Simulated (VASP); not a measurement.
**A slab model of a few sheets of MnCl2**

Aim: model a few sheets of MnCl2 by a slab and find how far its highest filled level lies below the vacuum.

Calculated with VASP 6.6.1; r2SCAN, spin-polarised from a ferromagnetic start; plane waves and PAW (Cl, Mn).

Most raw output is cut from this account.

## 1. The starting structure

The cell holds 6 atoms: 4 Cl and 2 Mn. Its edges and angles: a = 3.686 Å, b = 3.686 Å, c = 23.735 Å, α = 90.0°, β = 90.0°, γ = 120.0°. It derives from MnCl2 (Scacchite). A few sheets cut from a layered arrangement of the crystal. Vacuum lies along c.

## 2. Relaxing the slab

All atoms relax at the fixed cell.

INCAR reads:

```
SYSTEM = MnCl2
PREC = Normal
ENCUT = 300
EDIFF = 1E-05
NELM = 120
ISMEAR = 0
SIGMA = 0.05
LREAL = .FALSE.
ALGO = Normal
METAGGA = R2SCAN
LASPH = .TRUE.
NBANDS = 35
ISPIN = 2
MAGMOM = 0 0 0 0 4 4
LMAXMIX = 4
LORBIT = 11
LWAVE = .FALSE.
LCHARG = .FALSE.
KPAR = 2
IBRION = 2
NSW = 40
ISIF = 2
EDIFFG = -0.03
POTIM = 0.4
MAXMIX = 40
IDIPOL = 3
LDIPOL = .TRUE.
DIPOL = 0.5 0.5 0.5
```

POSCAR reads:

```
MnCl2
1.0
    3.6860000000      0.0000000000      0.0000000000
   -1.8430000000      3.1921696380      0.0000000000
    0.0000000000      0.0000000000     23.7350000000
Cl Mn
4 2
Direct
    0.0000000000      0.0000000000      0.6840109540
    0.6666666670      0.3333333330      0.5613369850
    0.3333333330      0.6666666670      0.4386630150
    0.0000000000      0.0000000000      0.3159890460
    0.3333333330      0.6666666670      0.6226739700
    0.6666666670      0.3333333330      0.3773260300
```

KPOINTS reads:

```
Automatic mesh
0
Gamma
9 9 1
0 0 0
```

The projector-augmented-wave data sets are Cl and Mn (PBE family, release 64).

Run with:

```sh
$ mpirun -np 2 vasp_std
```

Elapsed: 2.6 min, on 2 MPI ranks of Intel Xeon 6975P-C (Granite Rapids), shared host; peak memory 0.48 GiB.

The magnetic state follows from one typed start and may not be the lowest. The gap is read on the k-mesh alone, so it is an upper bound where the band edges lie off the mesh. The PAW data sets were made with PBE, which is usual practice but a small mismatch for other functionals. The data set Mn keeps the semicore shell frozen, which is cheaper and a little less accurate. The run keeps the 12 symmetry operations of its start, so it cannot find a distortion of lower symmetry.

The steps of the relaxation:

| step | energy less that of the first step (eV) | largest force (eV/Å) |
| --- | --- | --- |
| 1 | 0.0000 | 0.5665 |
| 2 | -0.0344 | 0.4197 |
| 3 | -0.0762 | 0.0915 |
| 4 | -0.0765 | 0.0882 |
| 5 | -0.0765 | 0.0861 |
| 6 | -0.0773 | 0.0314 |
| 7 | -0.0773 | 0.0202 |

The atoms that moved most (Å):

| atom | dx | dy | dz | length |
| --- | --- | --- | --- | --- |
| Cl2 | 0.000 | 0.000 | 0.081 | 0.081 |
| Cl3 | 0.000 | 0.000 | -0.081 | 0.081 |
| Cl4 | 0.000 | 0.000 | 0.064 | 0.064 |
| Cl1 | 0.000 | 0.000 | -0.064 | 0.064 |
| Mn6 | 0.000 | 0.000 | -0.007 | 0.007 |
| Mn5 | 0.000 | 0.000 | 0.007 | 0.007 |

Final coordinates:

```xyz
6
Lattice="3.6860 0.0000 0.0000 -1.8430 3.1922 0.0000 0.0000 0.0000 23.7350" Properties=species:S:1:pos:R:3
Cl    0.0000    0.0000   16.1708
Cl    1.8430    1.0641   13.4043
Cl    0.0000    2.1281   10.3307
Cl    0.0000    0.0000    7.5642
Mn    0.0000    2.1281   14.7858
Mn    1.8430    1.0641    8.9492
```

Numbers from this step:

```
electronic cycles                                 : 55
electrons                                         : 42
free energy (TOTEN)                               : -63.3391 eV
Fermi energy                                      : -2.559 eV
moment of the cell, from the last line of the log : 9.998 μB
labelled metallic, from the levels on this mesh   : no
dipole moment                                     : 0, 0, 0 e·Å
gap on the k-mesh                                 : 2.869 eV
least direct gap on the k-mesh                    : 2.947 eV
```

Spin moment in the PAW sphere by atom:

| atom | spin moment in the PAW sphere (μB) |
| --- | --- |
| Cl1 | 0.09 |
| Cl2 | 0.09 |
| Cl3 | 0.09 |
| Cl4 | 0.09 |
| Mn5 | 4.53 |
| Mn6 | 4.53 |

The run ended after 7 ionic steps, 0.077 eV below its first step, once the forces on the free atoms met EDIFFG = -0.03.

Only the dipole across the slab is computed (IDIPOL = 3); zeros along the plane are no results.

## 3. Vacuum level and density of states

A static run writes the electrostatic potential without exchange and correlation (LVHAR), which is flat in the vacuum and gives the level to count from. The dipole correction cancels the field that unlike faces would set up across the vacuum.

INCAR reads:

```
SYSTEM = MnCl2
PREC = Normal
ENCUT = 300
EDIFF = 1E-06
NELM = 120
ISMEAR = 0
SIGMA = 0.05
LREAL = .FALSE.
ALGO = Normal
METAGGA = R2SCAN
LASPH = .TRUE.
NBANDS = 45
ISPIN = 2
MAGMOM = 0 0 0 0 4 4
LMAXMIX = 4
LORBIT = 11
LWAVE = .FALSE.
LCHARG = .TRUE.
IDIPOL = 3
LDIPOL = .TRUE.
DIPOL = 0.5 0.5 0.5
LVHAR = .TRUE.
LVACPOTAV = .TRUE.
LELF = .TRUE.
NEDOS = 1500
```

POSCAR reads:

```
MnCl2
1.0
    3.6860000000      0.0000000000      0.0000000000
   -1.8430000000      3.1921696380      0.0000000000
    0.0000000000      0.0000000000     23.7350000000
Cl Mn
4 2
Direct
    0.0000000000      0.0000000000      0.6813070307
    0.6666666670      0.3333333330      0.5647491416
    0.3333333330      0.6666666670      0.4352508584
    0.0000000000      0.0000000000      0.3186929693
    0.3333333330      0.6666666670      0.6229530419
    0.6666666670      0.3333333330      0.3770469581
```

KPOINTS is that of step 2.

KPOINTS_OPT reads:

```
Line mode
14
Line-mode
Reciprocal
  0.00000000   0.00000000   0.00000000 GAMMA
  0.50000000   0.00000000   0.00000000 M

  0.50000000   0.00000000   0.00000000 M
  0.33333333   0.33333333   0.00000000 K

  0.33333333   0.33333333   0.00000000 K
  0.00000000   0.00000000   0.00000000 GAMMA
```

Run with:

```sh
$ mpirun -np 2 vasp_std
```

Run time: 2.6 min. Hardware: 2 MPI ranks; peak memory 0.43 GiB.

With spin, VASP writes an ELF for each channel.

This step gave:

| Item | Value |
| --- | --- |
| electronic cycles | 25 |
| free energy (TOTEN) | -63.3390 eV |
| Fermi energy | -2.610 eV |
| moment of the cell, from the last line of the log | 10.000 μB |
| least gap on mesh and path | 2.854 eV |
| least direct gap on mesh and path | 2.927 eV |
| vacuum levels | 4.048, 4.048 eV |
| ionisation potentials of the upper and lower face | 6.882, 6.882 eV |
| electron affinities of the upper and lower face | 4.028, 4.028 eV |

Spin up. Electronic bands along the path, in eV, zero at the valence-band top; v1 is the highest filled band, c1 the lowest empty one:

| point | v4 | v3 | v2 | v1 | c1 | c2 | c3 | c4 |
| --- | --- | --- | --- | --- | --- | --- | --- | --- |
| Γ | -0.03 | -0.03 | 0.00 | 0.00 | 4.41 | 4.96 | 6.00 | 6.05 |
| 0.46 of the way | -0.61 | -0.41 | -0.17 | -0.12 | 5.75 | 5.92 | 6.89 | 7.18 |
| M | -0.31 | -0.15 | -0.15 | -0.07 | 5.39 | 5.77 | 6.65 | 7.06 |
| 0.54 of the way | -0.39 | -0.37 | -0.27 | -0.22 | 5.97 | 6.24 | 7.53 | 7.93 |
| K | -0.46 | -0.40 | -0.40 | -0.33 | 6.44 | 6.44 | 8.19 | 8.50 |
| 0.46 of the way | -0.49 | -0.43 | -0.35 | -0.25 | 6.23 | 6.25 | 7.65 | 7.73 |
| Γ | -0.03 | -0.03 | 0.00 | 0.00 | 4.41 | 4.96 | 6.00 | 6.05 |

Of the projections kept (Cl, Mn), the largest for each band there; the rest of the weight can lie on other orbitals:

| point | v4 | v3 | v2 | v1 | c1 | c2 | c3 | c4 |
| --- | --- | --- | --- | --- | --- | --- | --- | --- |
| Γ | Mn 0.55 | Mn 0.55 | Mn 0.55 | Mn 0.55 | Cl 0.52 | Cl 0.54 | Mn 0.63 | Mn 0.56 |
| M | Mn 0.65 | Mn 0.58 | Mn 0.59 | Mn 0.56 | Mn 0.75 | Mn 0.71 | Mn 0.53 | Mn 0.54 |
| K | Mn 0.65 | Mn 0.64 | Mn 0.64 | Mn 0.62 | Mn 0.64 | Mn 0.64 | Mn 0.62 | Cl 0.50 |
| Γ | Mn 0.55 | Mn 0.55 | Mn 0.55 | Mn 0.55 | Cl 0.52 | Cl 0.54 | Mn 0.63 | Mn 0.56 |

The density of states has structure finer than the step of the table below, so its rows give means over 1 eV, whole bins alone (the curve runs from -12.0 to 10.8 eV). Peaks (eV: height): total up -4.0: 9.49, -2.1: 13.8, -1.6: 10.4, -0.3: 10.2; total down -2.7: 10.7, 3.9: 12.8, 4.3: 12.2, 10.6: 7.56; Cl s up 5.8: 0.122, 6.1: 0.120, 7.1: 0.189, 7.5: 0.107; Cl s down 7.3: 0.115, 7.6: 0.193, 8.2: 0.111, 8.5: 0.127; Cl p up -4.5: 3.29, -4.0: 3.49, -3.5: 3.04, -0.3: 3.50.

Means over bins of 0.087 eV. Table of density of states by energy, zero at the valence-band top; means over each step; 7 of 12 lines; values in states/eV/cell:

| energy (eV) | total up | total down | Cl s up | Cl s down | Cl p up | Cl p down | Mn s up |
| --- | --- | --- | --- | --- | --- | --- | --- |
| -6 | 0 | 0 | 0 | 0 | 0 | 0 | 0 |
| -5 | 2.26 | 0.418 | 0.0283 | 0.00232 | 0.953 | 0.200 | 0.139 |
| -4 | 5.40 | 3.43 | 0.0224 | 0.0382 | 2.12 | 1.75 | 0.0298 |
| -3 | 3.39 | 5.02 | 0.0137 | 0.00734 | 1.57 | 2.99 | 0.0115 |
| -2 | 6.69 | 3.12 | 0.0100 | 0.00718 | 1.26 | 2.04 | 0.0237 |
| -1 | 0.644 | 7.8e-4 | 0.00425 | 0 | 0.173 | 5.4e-4 | 4.8e-4 |
| 0 | 3.59 | 0 | 0.0152 | 0 | 1.21 | 0 | 3.2e-4 |
| 1 | 0 | 0 | 0 | 0 | 0 | 0 | 0 |
| 2 | 0 | 0 | 0 | 0 | 0 | 0 | 0 |
| 3 | 0 | 2.33 | 0 | 0.00230 | 0 | 0.0558 | 0 |
| 4 | 0.0110 | 6.61 | 0.00178 | 0.0255 | 7.0e-4 | 0.285 | 0.00227 |
| 5 | 0.259 | 1.06 | 0.0277 | 0.0163 | 0.0328 | 0.0729 | 0.0610 |
| 6 | 1.82 | 0.172 | 0.0678 | 0.0226 | 0.304 | 0.0133 | 0.545 |
| 7 | 1.45 | 1.33 | 0.0725 | 0.0731 | 0.0694 | 0.0932 | 0.0153 |
| 8 | 1.76 | 2.87 | 0.0445 | 0.0981 | 0.100 | 0.248 | 0.0140 |
| 9 | 3.13 | 2.30 | 0.0253 | 0.0350 | 0.185 | 0.124 | 0.0168 |
| 10 | 4.72 | 3.35 | 0.0172 | 0.0155 | 0.365 | 0.186 | 0.0144 |

The planar average of the electrostatic potential oscillates, so the rows of the table below give means over windows of 1 Å about each position, cut where the curve ends. Its maxima inside the range that stand out by 2 % of the span (Å: eV): 8.4: -2.38, 9.6: -2.45, 11.9: 6.28, 14.2: -2.45, 15.4: -2.38. Its minima: 7.6: -8.56, 8.9: -3.78, 10.3: -8.54, 13.4: -8.54, 14.8: -3.78, 16.2: -8.56.

Zero at the Fermi level. Planar average of the electrostatic potential against height; means over each step:

height (Å), planar average of the electrostatic potential (eV) and a bar from the least value:
```
        0       6.66 ##############################
        1       6.66 ##############################
        2       6.66 ##############################
        3       6.66 ##############################
        4       6.66 ##############################
        5       6.65 ##############################
        6       6.37 #############################
        7      -0.46 ##############
        8      -5.46 ##
        9      -3.28 #######
       10      -6.02 #
       11       0.93 #################
       12       5.96 ############################
       13      -2.65 #########
       14      -4.62 ####
       15      -3.22 ########
       16      -6.54 
       17       2.89 #####################
       18       6.54 ##############################
       19       6.66 ##############################
       20       6.66 ##############################
       21       6.66 ##############################
       22       6.66 ##############################
       23       6.66 ##############################
```

Density of states in the PAW spheres, an atom over height of the layer and energy from the Fermi level.

Values in states/eV, 22 rows by 6 columns, each cell a mean:
```
0.00 0.00 0.00 0.00 0.00 0.00
0.00 0.01 0.00 0.00 0.01 0.00
0.58 1.74 0.61 0.61 1.74 0.58
0.28 0.98 0.26 0.26 0.98 0.28
0.00 0.01 0.00 0.00 0.01 0.00
0.07 0.35 0.07 0.07 0.35 0.07
0.64 2.87 0.67 0.67 2.87 0.64
1.00 2.84 1.03 1.03 2.84 1.00
1.27 0.54 1.21 1.21 0.54 1.27
1.45 0.63 1.38 1.38 0.63 1.45
0.76 0.59 0.74 0.74 0.59 0.76
0.88 0.97 0.76 0.76 0.97 0.88
1.09 1.04 1.16 1.16 1.04 1.09
0.84 0.61 0.93 0.93 0.61 0.84
0.34 0.27 0.38 0.38 0.27 0.34
0.09 0.08 0.10 0.10 0.08 0.09
0.00 0.00 0.00 0.00 0.00 0.00
0.00 0.00 0.00 0.00 0.00 0.00
0.00 0.00 0.00 0.00 0.00 0.00
0.00 0.00 0.00 0.00 0.00 0.00
0.00 0.00 0.00 0.00 0.00 0.00
0.00 0.00 0.00 0.00 0.00 0.00
```
Columns: height of the layer (Å) from 7.6 to 16.2 (not evenly spaced); rows upwards: energy from the Fermi level (eV) from -7.9 to 0.5.

Spin down. The electronic bands at the labelled points (eV, zero at the valence-band top; v1 is the highest filled band, c1 the lowest empty one):

| point | v4 | v3 | v2 | v1 | c1 | c2 | c3 | c4 |
| --- | --- | --- | --- | --- | --- | --- | --- | --- |
| Γ | -1.81 | -1.76 | -1.76 | -1.70 | 3.29 | 3.29 | 3.29 | 3.29 |
| 0.46 of the way | -2.18 | -2.11 | -1.98 | -1.77 | 3.12 | 3.16 | 3.63 | 3.64 |
| M | -2.64 | -2.57 | -2.52 | -2.35 | 2.85 | 2.94 | 3.89 | 3.89 |
| 0.54 of the way | -2.63 | -2.53 | -2.47 | -2.34 | 3.21 | 3.29 | 3.81 | 3.82 |
| K | -2.53 | -2.47 | -2.46 | -2.46 | 3.56 | 3.56 | 3.75 | 3.76 |
| 0.46 of the way | -2.47 | -2.44 | -2.03 | -1.94 | 3.39 | 3.40 | 3.44 | 3.45 |
| Γ | -1.81 | -1.76 | -1.76 | -1.70 | 3.29 | 3.29 | 3.29 | 3.29 |

Of the projections kept (Cl, Mn), the largest for each band there; the rest of the weight can lie on other orbitals:

| point | v4 | v3 | v2 | v1 | c1 | c2 | c3 | c4 |
| --- | --- | --- | --- | --- | --- | --- | --- | --- |
| Γ | Cl 0.98 | Cl 0.98 | Cl 0.98 | Cl 0.99 | Mn 1.00 | Mn 1.00 | Mn 1.00 | Mn 1.00 |
| M | Cl 0.87 | Cl 0.86 | Cl 0.96 | Cl 0.89 | Mn 0.97 | Mn 0.96 | Mn 1.00 | Mn 1.00 |
| K | Cl 0.91 | Cl 0.90 | Cl 0.91 | Cl 0.91 | Mn 1.00 | Mn 1.00 | Mn 0.96 | Mn 0.96 |
| Γ | Cl 0.98 | Cl 0.98 | Cl 0.98 | Cl 0.99 | Mn 1.00 | Mn 1.00 | Mn 1.00 | Mn 1.00 |

Spin density in the ca plane at fractional y = 0.333, with atoms of Cl and Mn within 0.2 Å of it.

Values in e/Å³, 6 rows by 16 columns, each cell a mean:
```
0.0 0.0 0.0 0.0 0.0 0.0 0.0 0.0 0.4 0.2 0.0 0.0 0.0 0.0 0.0 0.0
0.0 0.0 0.0 0.0 0.0 0.0 0.0 0.1 2.7 1.5 0.0 0.0 0.0 0.0 0.0 0.0
0.0 0.0 0.0 0.0 0.0 0.0 0.0 0.0 1.9 1.1 0.0 0.0 0.0 0.0 0.0 0.0
0.0 0.0 0.0 0.0 0.0 0.0 0.0 0.0 0.2 0.1 0.0 0.0 0.0 0.0 0.0 0.0
0.0 0.0 0.0 0.0 0.0 0.0 0.0 0.0 0.0 0.0 0.0 0.0 0.0 0.0 0.1 0.0
0.0 0.0 0.0 0.0 0.0 0.0 0.0 0.0 0.0 0.0 0.0 0.0 0.0 0.0 0.1 0.0
```
Columns run along c (16.0 Å, from fractional 0.01 to 0.68 of the cell), rows up along a (3.7 Å). Atoms in or near the plane, at fractional coordinates: Cl at (0.56, 0.67), Mn at (0.38, 0.67).

Electrostatic potential energy in the ca plane at fractional y = 0.333, with atoms of Cl and Mn within 0.2 Å of it. With pseudopotentials it is smooth inside the atoms' cores, unlike the true potential.

Ten even steps from '0' (-33 eV) to '9' (4 eV), each cell a mean:
```
99999999999999999999987656789999999867888889
99999999999999999999875323589999997200589999
99999999999999999999873101478999994000179999
99999999999999999999873001478999984000179999
99999999999999999999875223589999996100489999
99999999999999999999987556789999998756888889
99999999999999999999888888888999999988887888
99999999999999999998888888888899999998877788
99999999999999999998888999888899999998877778
99999999999999999999888888888999999998887888
```
Columns run along c (16.0 Å, from fractional 0.01 to 0.68 of the cell; values clipped at the 3rd and 97th percentile), rows up along a (3.7 Å). Atoms in or near the plane, at fractional coordinates: Cl at (0.56, 0.67), Mn at (0.38, 0.67).

Valence density in the ca plane at fractional y = 0.333, with atoms of Cl and Mn within 0.2 Å of it. It is the smooth field of the valence electrons, not physical close to the nuclei.

Ten steps, logarithmic in the rise over the least value, from '0' (0.0 e/Å³) to '9' (5.2 e/Å³), each cell a mean:
```
00000000000000000012233343332210013555432222
00000000000000000001224776421100135677642111
00000000000000000001136998521000146767753110
00000000000000000001136998521000146767753110
00000000000000000001224787421100135777642111
00000000000000000012233444332210123565432222
00000000000000000123333222333321012333322333
00000000000000000124443222344321000112223344
00000000000000000124443222344321000112223344
00000000000000000123433222333321001233322334
```
Columns run along c (16.0 Å, from fractional 0.01 to 0.68 of the cell), rows up along a (3.7 Å). Atoms in or near the plane, at fractional coordinates: Cl at (0.56, 0.67), Mn at (0.38, 0.67).

The map of layer states is cut here 0.5 eV above the Fermi level, so it leaves out the states above that.

The vacuum level lies 6.88 eV above the highest filled level at the upper face; both faces agree, as the slab has next to no dipole.

The program found no field-free point at its default tolerance, but its printed level agrees with the flat part of the planar average.

## 4. Derived quantities

This step: slab, r2SCAN; plane waves and PAW (VASP 6.6.1).

No new run; the numbers come from the runs before.

This step gave:

```yaml
ionisation_potential_at_the_upper_face: 6.882 eV
```

## 5. Summary of results

```json
{
  "ionisation potential of the slab": "6.88 eV"
}
```

The ionisation potential is 6.88 eV at both faces. The crystal is layered and no dispersion term is used, so the spacing and binding between its layers, and what hangs on them, are unreliable. The atom that ends on top (Cl) moved inwards by 0.06 Å, counted from the mean of all atoms. The largest moment is 4.53 μB. Semilocal band edges put the ionisation potential too low and the gap too small. The cell in the plane was kept as given and was not relaxed here. The slab has a gap, so the level below the vacuum is counted from the highest filled level.

[Lines on the potential files, build, host, timing and source positions are cut from VASP's logs without a mark.]

[Logs are printed without paths, hosts, clocks, repeated set-up lines and the standing remarks that a program may print on its own settings, such as how far it seeks lower states.]

[Hosts, paths, dates, database ids (printed as entryN), source tags and the programs' standing remarks are cut or masked in the printed files.]

[In band tables of VASP the shares of atoms and orbitals are scaled to a sum of 1 inside the atoms' spheres.]

[Runs that stopped without an error message from VASP are left out.]
